# Converging the Born effective charge of cubic BN in VASP

## Aim

The system is boron nitride in its cubic zinc-blende form, two atoms in the cell; the familiar form at ambient conditions is the layered one. In semiconductor work cubic BN is studied for high-power devices and heat spreading, though it isn't a mainstream device material. We use VASP with the LDA and the recommended PAW potentials. Each point computes the response to an electric field by perturbation theory, with local fields included and the ions clamped on the given cell.

The quantity is the largest Born effective charge, wanted within 0.02 e of its converged value at the least cost. Infrared intensity goes as the square of this charge, so a relative error in the charge roughly doubles in the intensity. With a charge of roughly 2 e, the tolerance means about 2 % in intensity.

## Strategy

For nitrogen's fairly hard potential we would guess a cutoff of 400 eV, and for a small cell with a wide gap an 8×8×8 mesh. We suspect the mesh will limit: the field response needs derivatives of the orbitals with respect to k, which can demand denser sampling than the energy does. The cutoff should matter less, since the charge is a response in which much of the basis error may cancel.

Mesh and cutoff ought to act almost independently in an insulator, but two opposite errors could still hide each other, so we vary them separately after the first comparison. Loosening the cutoff on the mesh we select then tests the actual combination. The stopping threshold, which can limit a response built on the ground-state orbitals, is examined as well.

## Course of the work

**Usual settings against tighter ones.** We set 400 eV with 8×8×8 beside 520 eV with 12×12×12, both with a tight stopping threshold and accurate grids to keep other errors small. Agreement within 0.02 e would support the usual choice, but couldn't by itself rule out errors of opposite sign.

Fixed here: EDIFF 1e-08 eV; PREC Accurate; LREAL .FALSE.

| ENCUT | k mesh | plane waves | irreducible k points | largest Born effective charge (mean of the diagonal) (e) | CPU time | host |
| --- | --- | --- | --- | --- | --- | --- |
| 400 eV | 8×8×8 | 228 | 29 | 1.888 | 18 s | B |
| 520 eV | 12×12×12 | 332 | 72 | 1.891 | 2.2 min | A |

Held in all points: SIGMA 0.01 eV; smearing (ISMEAR) Gaussian (0); LASPH .TRUE.; NELM 100; ALGO Normal.

Program: VASP 6.6.1. Hardware: 1 MPI rank on hosts of several kinds (A: AMD EPYC 7R43 (Zen 3); B: AMD EPYC 9R45 (Zen 5)), shared host, where equal work scatters by about 50 % in time.

In the order of the rows, peak memory: 0.09, 0.13 GiB. In all rows, bands: 8; iterations: 85.

The two charges differ by 0.002 e, a tenth of the tolerance, so the usual settings look ample. What this can't show is whether each setting is good by itself: cutoff and mesh changed together, and a mesh error of one sign could be hiding a cutoff error of the other. The times come from different processors, so we judge relative cost by the counts: the tighter point has 72 irreducible k points against 29 and 332 plane waves against 228. With so few plane waves in either case, the k points are the more promising place to save.

**The mesh on its own.** Holding 400 eV and the tight threshold, we coarsen the mesh to 4×4×4 and also refine it to 12×12×12. The fine end exposes any mesh error hidden in the first comparison; the coarse end should show where the derivatives in k begin to fail.

Fixed here: ENCUT 400 eV; EDIFF 1e-08 eV; PREC Accurate; LREAL .FALSE.

| k mesh | plane waves | irreducible k points | largest Born effective charge (mean of the diagonal) (e) | iterations | CPU time | host |
| --- | --- | --- | --- | --- | --- | --- |
| 4×4×4 | 228 | 8 | 2.018 | 80 | 5.3 s | B |
| 5×5×5 | 226 | 10 | 1.930 | 81 | 6.6 s | B |
| 7×7×7 | 225 | 20 | 1.891 | 85 | 13 s | B |
| 12×12×12 | 228 | 72 | 1.887 | 86 | 56 s | B |

In the order of the rows, peak memory: 0.07, 0.08, 0.08, 0.11 GiB.

The mesh is indeed the sensitive setting. At 400 eV, 5×5×5 lies 0.043 e above 12×12×12, twice the tolerance, while 7×7×7 is only 0.005 e off and needs 20 irreducible k points where 8×8×8 needs 29. That count makes the saving credible, though the times alone wouldn't.

Our suspicion of opposite errors was justified, but they are tiny: on the 12×12×12 mesh, 400 eV gives 0.004 e less than 520 eV, whereas at 400 eV the 8×8×8 mesh gives 0.002 e more than 12×12×12. Neither error threatens the tolerance by itself. We therefore take 7×7×7 forward, without yet knowing how low the cutoff can go.

**Cutoff on the 7×7×7 mesh.** On 7×7×7 we go down to 280 eV and up to 650 eV, keeping the threshold tight. A low cutoff might pass only because its error offsets that of the mesh, so we'll judge it against the highest cutoff on this same mesh.

Held in this round: k mesh 7×7×7; EDIFF 1e-08 eV; PREC Accurate; LREAL .FALSE.

| ENCUT | plane waves | largest Born effective charge (mean of the diagonal) (e) | iterations | CPU time | host |
| --- | --- | --- | --- | --- | --- |
| 280 eV | 138 | 1.857 | 85 | 7.4 s | B |
| 340 eV | 180 | 1.887 | 86 | 9.5 s | B |
| 520 eV | 331 | 1.895 | 85 | 30 s | A |
| 650 eV | 459 | 1.895 | 85 | 28 s | B |

In the order of the rows, peak memory: 0.07, 0.08, 0.09, 0.1 GiB.

Lowering the cutoff pays, down to a clear limit. On this mesh 340 eV lies 0.009 e below 650 eV, under half the tolerance, while 280 eV falls short by 0.038 e and is out. The result no longer moves between 520 and 650 eV, so we trust the upper end as a reference for the basis.

The remaining mesh error, about 0.005 e upwards, partly offsets the cutoff error at 340 eV, but that point would pass without the help. It needs 180 plane waves against 225 at 400 eV, a modest saving that the scattered times can't establish. We now favour 340 eV with 7×7×7.

**How tight a stopping threshold.** All runs so far took 80 iterations or more, so a looser threshold could save work. We vary it at 400 eV and 8×8×8, where the other errors are small. The response inherits first-order errors from the orbitals, so an energy that looks settled may not suffice.

Fixed here: ENCUT 400 eV; k mesh 8×8×8; PREC Accurate; LREAL .FALSE.

| EDIFF | largest Born effective charge (mean of the diagonal) (e) | iterations | CPU time | host |
| --- | --- | --- | --- | --- |
| 1e-04 eV | 1.888 | 54 | 24 s | A |
| 1e-05 eV | 1.888 | 61 | 14 s | B |
| 1e-06 eV | 1.888 | 68 | 30 s | A |
| 1e-07 eV | 1.888 | 82 | 18 s | B |

Our worry about the threshold isn't borne out: even 1e-04 eV shifts the charge by only 0.001 e from the 1e-08 eV result, while the iterations drop from 85 to 54. The threshold most likely stops the response's own loops too, which probably supply most of these iterations; the saving and the small shift would then arise largely there.

Does this displace 340 eV with 7×7×7? Relative to 400 eV, 8×8×8 and the tight threshold, the loose threshold leaves just under two thirds of the iterations. The smaller basis and mesh leave little more than half the product of plane waves and k points. By this crude count 340 eV with 7×7×7 keeps a slight lead.

**A stricter check of the candidate.** We compare 340 eV with 800 eV, both on 10×10×10 and with the tight threshold. This shows the cutoff error without the coarser mesh's upward shift, and gives 340 eV with 7×7×7 a stricter reference. Its total error should stay below 0.01 e.

Other settings: k mesh 10×10×10; EDIFF 1e-08 eV; PREC Accurate; LREAL .FALSE.

| ENCUT | plane waves | largest Born effective charge (mean of the diagonal) (e) | CPU time | host |
| --- | --- | --- | --- | --- |
| 340 eV | 176 | 1.883 | 20 s | B |
| 800 eV | 622 | 1.891 | 2.2 min | A |

In the order of the rows, peak memory: 0.09, 0.16 GiB. In all rows, iterations: 87.

We adopt 340 eV with 7×7×7 and the 1e-08 eV threshold. Its charge lies about 0.004 e below that at 800 eV with 10×10×10, but that flatters it, because the coarser mesh offsets part of the basis error. On the finer mesh 340 eV alone costs 0.008 e, still well inside the tolerance and close to the 0.009 e found on 7×7×7, so cutoff and mesh act nearly independently here.

The errors of 280 eV and 5×5×5 are each too large but opposite in sign; together they might look right for the wrong reason. The looser threshold probably saves iterations at the adopted point too, but we have shown that only at 400 eV with 8×8×8. Against that loose run, our point's lead in cost is slight and rests on counts, not times.

## Predicted converged value

We put the converged charge at 1.891 ± 0.002 e. The start is 1.891 e at 520 eV with 12×12×12. For the basis we add 0.000 e, the step from 520 to 650 eV on 7×7×7. For the mesh we add nothing: at 400 eV the distance from 12×12×12 shrinks from 0.131 e at 4×4×4 to 0.005 e at 7×7×7 and 0.002 e at 8×8×8, so little should remain beyond 12×12×12.

A second route starts from 1.891 e at 800 eV with 10×10×10. The mesh steps from 7×7×7, 0.005 e to 12×12×12 and 0.004 e to 10×10×10, leave about 0.001 e to subtract, giving 1.890 e. The error bar covers this disagreement and the rounding.

## The check

The choice is now set against results that were kept out of sight during the study: a reference run, and the rest of a grid of 39 points, of which 16 were used above.

|  | ENCUT | k mesh | plane waves | irreducible k points | largest Born effective charge (mean of the diagonal) (e) | iterations | CPU time | host |
| --- | --- | --- | --- | --- | --- | --- | --- | --- |
| reference run | 800 eV | 12×12×12 | 624 | 72 | 1.891 | 87 | 2 min | B |
| adopted | 340 eV | 7×7×7 | 180 | 20 | 1.887, −0.004 | 86 | 9.5 s | B |

Alike in these rows: EDIFF 1e-08 eV; PREC Accurate; LREAL .FALSE.

Differences are taken against the reference run. The difference of the adopted point is less than the tolerance allows. 25 of the 39 points lie within the tolerance. The reference run took 13 times the adopted point's time. The grid point whose settings come closest to the reference's (it has k mesh 10×10×10) differs from it by ±0.000 e. A further 1 point that was run is left out of the grid: settings that had no effect, changed the model, met a known fault of the program or were cut off by the clock. All points used took 9.2 min of CPU time.

## Conclusion

The adopted point lies 0.004 e below the reference, a fifth of the tolerance, and took about a thirteenth of its time on the same kind of host. Our estimate of 1.891 e agrees with the reference to the printed digits.

The mesh set the first limit. At 340 eV, 5×5×5 is 0.035 e too high, so 7×7×7 is the coarsest mesh we tested that passes on its own. We never ran 6×6×6; the mesh error shrinks roughly threefold a step, so it would probably pass too, at less cost.

The cutoff set the second. 280 eV is 0.039 e too low on 10×10×10, yet only 0.008 e too high on 5×5×5. That cheaper point counts among the 25 within tolerance, but it passes by cancellation of two errors that are each too large, and we wouldn't use it.

The threshold of 1e-08 eV was tighter than this charge needs. At 400 eV with 8×8×8, 1e-04 eV cut the iterations from 85 to 54 for a shift of 0.001 e. Whether the adopted point would gain as much is unsettled.

Normal precision and automatic real-space projection both leave the error at −0.002 e at 400 eV with 8×8×8. The projection run was clearly slower, 49 s against 18 s on the same kind of host, so we'd avoid it for so small a cell. Normal precision took 18 s for 87 iterations, where the Accurate run at 1e-06 eV took 30 s for 68 on the same kind of host: a hint, from single runs, that it halves the time per iteration.

One caution concerns use beyond the intensities: the adopted point's electronic dielectric constant is 1 % above the reference, a larger relative error than the charge's.
